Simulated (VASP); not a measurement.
Here is a VASP 6.6.1 calculation.

Contents of INCAR:

```
SYSTEM = GaAs
PREC = Accurate ; ENCUT = 520
EDIFF = 1E-7 ; ISMEAR = 0
SIGMA = 0.05 ; LREAL = .False.
LASPH = .True. ; NELM = 100
ALGO = Normal ; ISIF = 2
LWAVE = .False. ; LCHARG = .False.
GGA = PS ; NBANDS = 16
```

Contents of KPOINTS:

```
regular mesh
0
Gamma
  10 10 10
  0 0 0
```

POSCAR

```
GaAs
1.0
    0.0000000000      2.8449758356      2.8449758356
    2.8449758356      0.0000000000      2.8449758356
    2.8449758356      2.8449758356      0.0000000000
Ga As
1 1
Direct
    0.0000000000      0.0000000000      0.0000000000
    0.7500000000      0.7500000000      0.7500000000
```

Potentials or basis: VASP PAW PBE potentials, release 64 (Ga_d, As).

Launch:

```console
$ cat potpaw_PBE.64/Ga_d/POTCAR potpaw_PBE.64/As/POTCAR > POTCAR
$ mpirun -np 1 vasp_std > vasp.out
```

Question: Predict the pressure.

Answer: -0.9 GPa.

Question: Predict the band gap on the k mesh.

Answer: 0.31 eV, direct.

Caveat: the PAW data sets were made with another functional, which shifts forces and pressure a little.

**The experiment to reproduce.**

From “Evidence of valence band perturbations in GaAsN/GaAs(001): A combined variable-angle spectroscopic ellipsometry and modulated photoreflectance investigation”, 2008, arxiv:0805.2212, for a bulk crystal of GaAs at 300 K: band gap 1.418 ± 0.005 eV (direct).

Measured gap of GaAs: 1.418 eV (direct; 300 K; “Evidence of valence band perturbations in GaAsN/GaAs(001): A combined variable-angle spectroscopic ellipsometry and modulated photoreflectance investigation”, 2008, arxiv:0805.2212). This calculation gives 0.31 eV (-1.10 eV). So large a miss can be the level of theory's own, or it may mean another phase, state or a wrong row. 3 values of this kind are on record (1.412 to 1.51 eV); this one was drawn at random among those near their median, those with a stated uncertainty first. Spin-orbit coupling on As, Ga is left out. The value is that of PBEsol, without temperature or zero-point motion. Semilocal functionals fall short of measured gaps as a rule.

Cost: the PBEsol single point behind this (2 atoms in its input) took 28 s on one MPI rank of Intel Xeon 6975P-C (Granite Rapids). The host was shared, so the time is rough.
